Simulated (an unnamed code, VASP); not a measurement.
# NiTe (Imgreite): VASP beside the unnamed code

One calculation is typed for both programs; each brings its own data sets and cutoff. How far apart do they land? The cell is taken from a series of VASP runs on this material, whose earlier steps may have relaxed, scaled or displaced it; both programs get it as it stands.

Main program and level: unnamed code; plane waves, with VASP 6.6.1 beside it; relaxation of cell and atoms at PBEsol and relaxation of cell and atoms at PBE.

## 1. Set-up

The structure is hexagonal, space group P6_3/mmc (No. 194). Conventional cell: a = 3.971 Å, b = 3.971 Å, c = 5.187 Å, α = 90.00°, β = 90.00°, γ = 120.00°. Nearest to Te lie 6 Ni at 2.63 Å. Ni has 2 Ni at 2.59 Å and 6 Te at 2.63 Å nearest. Farther neighbours and most contacts between anions are not listed.

Structure file:

```xyz
4
Lattice="3.9712 0.0000 0.0000 -1.9856 3.4391 0.0000 0.0000 0.0000 5.1875" Properties=species:S:1:pos:R:3 pbc="T T T"
Te    1.9856    1.1464    3.8906
Te    0.0000    2.2928    1.2969
Ni    0.0000    0.0000    2.5937
Ni    0.0000    0.0000    0.0000
```

## 2. VASP: relaxation of cell and atoms, PBEsol

The relaxed volume is the usual yardstick between codes: its relative difference is about their pressure difference at one cell divided by the bulk modulus.

Lines of VASP's logs that name or quote its potential files are left out.

File INCAR:

```
SYSTEM = NiTe
PREC = Accurate
ENCUT = 450
EDIFF = 1E-06
NELM = 100
ISMEAR = 0
SIGMA = 0.05
LREAL = .FALSE.
ALGO = Normal
GGA = PS
NBANDS = 24
ISPIN = 2
MAGMOM = 0 0 0 0
LASPH = .TRUE.
LMAXMIX = 4
LORBIT = 11
LWAVE = .FALSE.
LCHARG = .FALSE.
KPAR = 8
IBRION = 2
NSW = 50
ISIF = 3
EDIFFG = -0.006
```

File POSCAR:

```
NiTe
1.0
    3.9711755414      0.0000000000      0.0000000000
   -1.9855877707      3.4391389017      0.0000000000
    0.0000000000      0.0000000000      5.1874739809
Te Ni
2 2
Direct
    0.6666666667      0.3333333333      0.7500000000
    0.3333333333      0.6666666667      0.2500000000
    0.0000000000      0.0000000000      0.5000000000
    0.0000000000      0.0000000000      0.0000000000
```

File KPOINTS:

```
Automatic mesh
0
Gamma
12 12 6
0 0 0
```

The projector-augmented-wave data sets are Te and Ni (PBE family, release 64).

Run with:

```console
mpirun -np 8 vasp_std
```

Numbers of over 12 decimals in the logs are rounded to 6 here.

Log:

```text
[banner, memory and clock lines left out]
running    8 mpi-ranks, on    1 nodes
 distrk:  each k-point on    1 cores,    8 groups
 distr:  one band on    1 cores,    1 groups

 POSCAR found type information on POSCAR TeNi
 POSCAR found :  2 types and       4 ions
|                                                                             |
|           W    W    AA    RRRRR   N    N  II  N    N   GGGG   !!!           |
|           W    W   A  A   R    R  NN   N  II  NN   N  G    G  !!!           |
|           W    W  A    A  R    R  N N  N  II  N N  N  G       !!!           |
|           W WW W  AAAAAA  RRRRR   N  N N  II  N  N N  G  GGG   !            |
|           WW  WW  A    A  R   R   N   NN  II  N   NN  G    G                |
|           W    W  A    A  R    R  N    N  II  N    N   GGGG   !!!           |
|                                                                             |
|     For optimal performance we recommend to set                             |
|       NCORE = 2 up to number-of-cores-per-socket                            |
|     NCORE specifies how many cores store one orbital (NPAR=cpu/NCORE).      |
|     This setting can greatly improve the performance of VASP for DFT.       |
|     The default, NCORE=1 might be grossly inefficient on modern             |
|     multi-core architectures or massively parallel machines. Do your        |
|     Unfortunately you need to use the default for GW and RPA                |
|     calculations (for HF NCORE is supported but not extensively tested      |
|     yet).                                                                   |
|                                                                             |

|                                                                             |
|               ----> ADVICE to this user running VASP <----                  |
|                                                                             |
|     You enforced a specific xc type in the INCAR file but a different       |
|     [... a line on the potential file left out ...]
|     I HOPE YOU KNOW WHAT YOU ARE DOING!                                     |
|                                                                             |

 LDA part: xc-table for (Slater+PW92), standard interpolation
 POSCAR, INCAR and KPOINTS ok, starting setup
 FFT: planning ... GRIDC
 FFT: planning ... GRID_SOFT
 FFT: planning ... GRID
 WAVECAR not read
 entering main loop
       N       E                     dE             d eps       ncg     rms          rms(c)
DAV:   1     0.176448006952E+03    0.17645E+03   -0.12114E+04  7320   0.124E+03
DAV:   2    -0.104027521696E+02   -0.18685E+03   -0.17592E+03  7504   0.274E+02
DAV:   3    -0.211960752336E+02   -0.10793E+02   -0.10418E+02  9368   0.782E+01
DAV:   4    -0.214755590029E+02   -0.27948E+00   -0.27920E+00  8872   0.119E+01
DAV:   5    -0.214830224694E+02   -0.74635E-02   -0.74630E-02  9792   0.197E+00    0.179E+01
DAV:   6    -0.232176108106E+02   -0.17346E+01   -0.18252E+01  7920   0.760E+01    0.171E+01
DAV:   7    -0.202973928177E+02    0.29202E+01   -0.80612E+00  8624   0.609E+01    0.590E+00
DAV:   8    -0.202968414354E+02    0.55138E-03   -0.67408E-01  7992   0.449E+00    0.255E+00
DAV:   9    -0.202702971874E+02    0.26544E-01   -0.75660E-02  8800   0.472E+00    0.137E+00
DAV:  10    -0.202706337062E+02   -0.33652E-03   -0.33740E-03  8432   0.388E-01    0.137E+00
DAV:  11    -0.202721353073E+02   -0.15016E-02   -0.58982E-04 10600   0.380E-01    0.138E+00
DAV:  12    -0.203138434753E+02   -0.41708E-01   -0.52117E-02 10104   0.291E+00    0.205E+00
DAV:  13    -0.202864930601E+02    0.27350E-01   -0.10984E-02 10168   0.156E+00    0.140E+00
DAV:  14    -0.202763913922E+02    0.10102E-01   -0.64179E-03 11064   0.833E-01    0.100E+00
DAV:  15    -0.202723998579E+02    0.39915E-02   -0.19267E-03 11264   0.486E-01    0.775E-01
DAV:  16    -0.202707337955E+02    0.16661E-02   -0.44266E-04 11088   0.250E-01    0.616E-01
DAV:  17    -0.202697133871E+02    0.10204E-02   -0.28651E-04 11192   0.211E-01    0.466E-01
DAV:  18    -0.202684868435E+02    0.12265E-02   -0.11992E-03 10512   0.449E-01    0.132E-01
DAV:  19    -0.202683786112E+02    0.10823E-03   -0.45697E-04 11416   0.189E-01    0.865E-03
DAV:  20    -0.202683814774E+02   -0.28662E-05   -0.15125E-05  8568   0.302E-02    0.111E-02
DAV:  21    -0.202683804777E+02    0.99974E-06   -0.70498E-07  4624   0.113E-02
   1 F= -.20268380E+02 E0= -.20265346E+02  d E =-.202684E+02  mag=     0.0000
 curvature:   0.00 expect dE= 0.000E+00 dE for cont linesearch  0.000E+00
 trial: gam= 0.00000 g(F)=  0.428E-46 g(S)=  0.470E-04 ort = 0.000E+00 (trialstep = 0.100E+01)
 search vector abs. value=  0.470E-04
 bond charge predicted
       N       E                     dE             d eps       ncg     rms          rms(c)
DAV:   1    -0.202692447806E+02   -0.86330E-03   -0.82325E-03  8064   0.130E+00    0.273E-01
DAV:   2    -0.202706318033E+02   -0.13870E-02   -0.12605E-02  8472   0.211E+00    0.391E-01
DAV:   3    -0.202684123849E+02    0.22194E-02   -0.54350E-03  8504   0.145E+00    0.543E-02
DAV:   4    -0.202683942274E+02    0.18158E-04   -0.17657E-04  7688   0.761E-02    0.289E-02
DAV:   5    -0.202683847410E+02    0.94864E-05   -0.16431E-05  9800   0.681E-02    0.833E-03
DAV:   6    -0.202683844760E+02    0.26495E-06   -0.13590E-06  4336   0.120E-02
   2 F= -.20268384E+02 E0= -.20265348E+02  d E =-.399834E-05  mag=    -0.0000
 trial-energy change:   -0.000004  1 .order   -0.000021   -0.000047    0.000005
 step:   0.9106(harm=  0.9106)  dis= 0.00000  next Energy=   -20.268402 (dE=-0.214E-04)
 reached required accuracy - stopping structural energy minimisation
```

OUTCAR, selected parts (step 2):

```text
ion  position               nearest neighbor table
   1  0.667  0.333  0.750-   3 2.63   4 2.63   3 2.63   4 2.63   3 2.63   4 2.63   2 3.46   2 3.46
                             2 3.46   2 3.46   2 3.46   2 3.46
   2  0.333  0.667  0.250-   3 2.63   4 2.63   3 2.63   4 2.63   3 2.63   4 2.63   1 3.46   1 3.46
                             1 3.46   1 3.46   1 3.46   1 3.46
   3  0.000  0.000  0.500-   4 2.59   4 2.59   1 2.63   2 2.63   2 2.63   1 2.63   1 2.63   2 2.63

  LATTYP: Found a hexagonal cell.
 ALAT       =     3.9711755414
 C/A-ratio  =     1.3062817110

 Subroutine GETGRP returns: Found 24 space group operations
 (whereof 12 operations were pure point group operations)

The static configuration has the point symmetry D_3d.
 The point group associated with its full space group is D_6h.

 Found     76 irreducible k-points:

   k-points           NKPTS =     76   k-points in BZ     NKDIM =     76   number of bands    NBANDS=     24

   dimension x,y,z NGX =    28 NGY =   28 NGZ =   36
   dimension x,y,z NGXF=    56 NGYF=   56 NGZF=   72

   ENCUT  =  450.0 eV  33.07 Ry    5.75 a.u.   6.87  6.87  8.97*2*pi/ulx,y,z

   NELECT =      32.0000    total number of electrons

 k-points in reciprocal lattice and weights: Automatic mesh
   0.00000000  0.00000000  0.00000000       0.001
   0.08333333  0.00000000  0.00000000       0.007
   0.16666667  0.00000000  0.00000000       0.007
   0.25000000  0.00000000  0.00000000       0.007
   0.33333333  0.00000000  0.00000000       0.007
   0.41666667  0.00000000  0.00000000       0.007
   0.50000000  0.00000000  0.00000000       0.003
   0.08333333  0.08333333  0.00000000       0.007
   0.16666667  0.08333333  0.00000000       0.014
[...]
0.33333333  0.25000000  0.50000000       0.014
   0.33333333  0.33333333  0.50000000       0.002

 average (electrostatic) potential at core
       1 -85.1035       2 -85.1035       3 -81.1621       4 -81.1621

 E-fermi :   9.9727

 spin component 1
 k-point     1 :       0.0000    0.0000    0.0000
  band No.  band energies     occupation
    ...
     11       8.6979      1.00000
     12       8.6979      1.00000
     13       8.8706      1.00000
     14       8.8706      1.00000
     15       9.8353      0.99995
     16      11.2936      0.00000
     17      11.2936      0.00000
     18      11.4782      0.00000
     19      11.9107      0.00000
     20      13.6014      0.00000
    ...

 k-point     2 :       0.0833    0.0000    0.0000
  band No.  band energies     occupation
    ...
     11       8.5265      1.00000
     12       8.6912      1.00000
     13       8.6982      1.00000
     14       8.7936      1.00000
     15       9.8055      1.00000
     16      10.8334      0.00000
     17      11.3847      0.00000
     18      11.4708      0.00000
     19      12.6459      0.00000
     20      14.0692      0.00000
    ...

 k-point     3 :       0.1667    0.0000    0.0000
  band No.  band energies     occupation
    ...
     11       8.1506      1.00000
     12       8.5978      1.00000
     13       8.6752      1.00000
     14       8.6994      1.00000
     15       9.7031      1.00000
     16      10.2973      0.00000
     17      11.3639      0.00000
     18      11.6036      0.00000
     19      13.3407      0.00000
     20      14.4393      0.00000
    ...

 k-point     4 :       0.2500    0.0000    0.0000
  band No.  band energies     occupation
    ...
     12       8.3580      1.00000
     13       8.6567      1.00000
     14       8.7017      1.00000
     15       9.4703      1.00000
     16       9.7862      1.00000
     17      11.0679      0.00000
     18      11.8488      0.00000
     19      13.2125      0.00000
     20      14.8269      0.00000
     21      14.9121      0.00000
    ...

 k-point     5 :       0.3333    0.0000    0.0000
  band No.  band energies     occupation
    ...
     12       8.1429      1.00000
     13       8.6393      1.00000
     14       8.7051      1.00000
     15       9.0424      1.00000
     16       9.3573      1.00000
     17      10.7498      0.00000
     18      12.0491      0.00000
     19      12.9756      0.00000
     20      14.5473      0.00000
     21      14.6891      0.00000
    ...

 k-point     6 :       0.4167    0.0000    0.0000
  band No.  band energies     occupation
    ...
     12       8.1279      1.00000
     13       8.5560      1.00000
     14       8.6421      1.00000
     15       8.7087      1.00000
     16       9.0907      1.00000
     17      10.5782      0.00000
     18      12.1744      0.00000
     19      12.8560      0.00000
     20      14.2028      0.00000
     21      14.5966      0.00000
    ...

  Total        0.0034359      0.0034359      0.0038207      0.0000000      0.0000000      0.0000000
  in kB        0.0778022      0.0778022      0.0865155      0.0000000      0.0000000      0.0000000
  external PRESSURE =       0.0807066 kB  Pullay stress =       0.0000000 kB

  energy-cutoff  :      450.00
  volume of cell :       70.76
      direct lattice vectors                 reciprocal lattice vectors
     3.969358696  0.000000000 -0.000000000     0.251929865  0.145451775  0.000000000
    -1.984679348  3.437565468  0.000000000    -0.000000000  0.290903551 -0.000000000
    -0.000000000  0.000000000  5.185476420     0.000000000  0.000000000  0.192846311

 POSITION                                       TOTAL-FORCE (eV/Angst)
 -----------------------------------------------------------------------------------
      1.98468      1.14586      3.88911         0.000000      0.000000     -0.000000
     -0.00000      2.29171      1.29637        -0.000000     -0.000000      0.000000
     -0.00000      0.00000      2.59274        -0.000000     -0.000000      0.000000
      0.00000      0.00000     -0.00000        -0.000000      0.000000      0.000000
 -----------------------------------------------------------------------------------
    total drift:                               -0.000000      0.000000      0.000000

  FREE ENERGIE OF THE ION-ELECTRON SYSTEM (eV)
  ---------------------------------------------------
  free  energy   TOTEN  =       -20.2683844760 eV

  energy  without entropy=      -20.2623121054  energy(sigma->0) =      -20.26534829

 reached required accuracy - stopping structural energy minimisation

 total charge
# of ion       s       p       d       tot
------------------------------------------
    1        1.387   1.876   0.100   3.363
    2        1.387   1.876   0.100   3.363
    3        0.416   0.449   8.483   9.348
    4        0.416   0.449   8.483   9.348
--------------------------------------------------
tot          3.607   4.649  17.166  25.422

 magnetization (x)
# of ion       s       p       d       tot
------------------------------------------
    1       -0.000  -0.000   0.000  -0.000
    2       -0.000  -0.000   0.000  -0.000
    3        0.000   0.000  -0.000  -0.000
    4        0.000   0.000  -0.000  -0.000
--------------------------------------------------
tot         -0.000  -0.000  -0.000  -0.000

[... 1 further part left out ...]
```

CONTCAR:

```
NiTe
   1.00000000000000
     3.9693586963164718    0.0000000000000000   -0.0000000000000000
    -1.9846793481582359    3.4375654677029779    0.0000000000000000
    -0.0000000000000000    0.0000000000000000    5.1854764204416171
  Te              Ni
     2     2
Direct
     0.6666666667000030    0.3333333332999970    0.7500000000000000
     0.3333333332999970    0.6666666667000030    0.2500000000000000
     0.0000000000000000    0.0000000000000000    0.5000000000000000
     0.0000000000000000    0.0000000000000000    0.0000000000000000
```

This run allows spin, but its moments start at zero, where symmetry between the spins tends to hold them, although Ni can carry a moment. The run keeps the 24 symmetry operations of its start, so it cannot find a distortion of lower symmetry.

(Continued in part 2 of 2.)

[Lines on the potential files, build, host, timing and source positions are cut from VASP's logs without a mark.]

[Logs are printed without paths, hosts, clocks, repeated set-up lines and the standing remarks that a program may print on its own settings, such as how far it seeks lower states.]

[Hosts, paths, dates, database ids (printed as entryN), source tags and the programs' standing remarks are cut or masked in the printed files.]
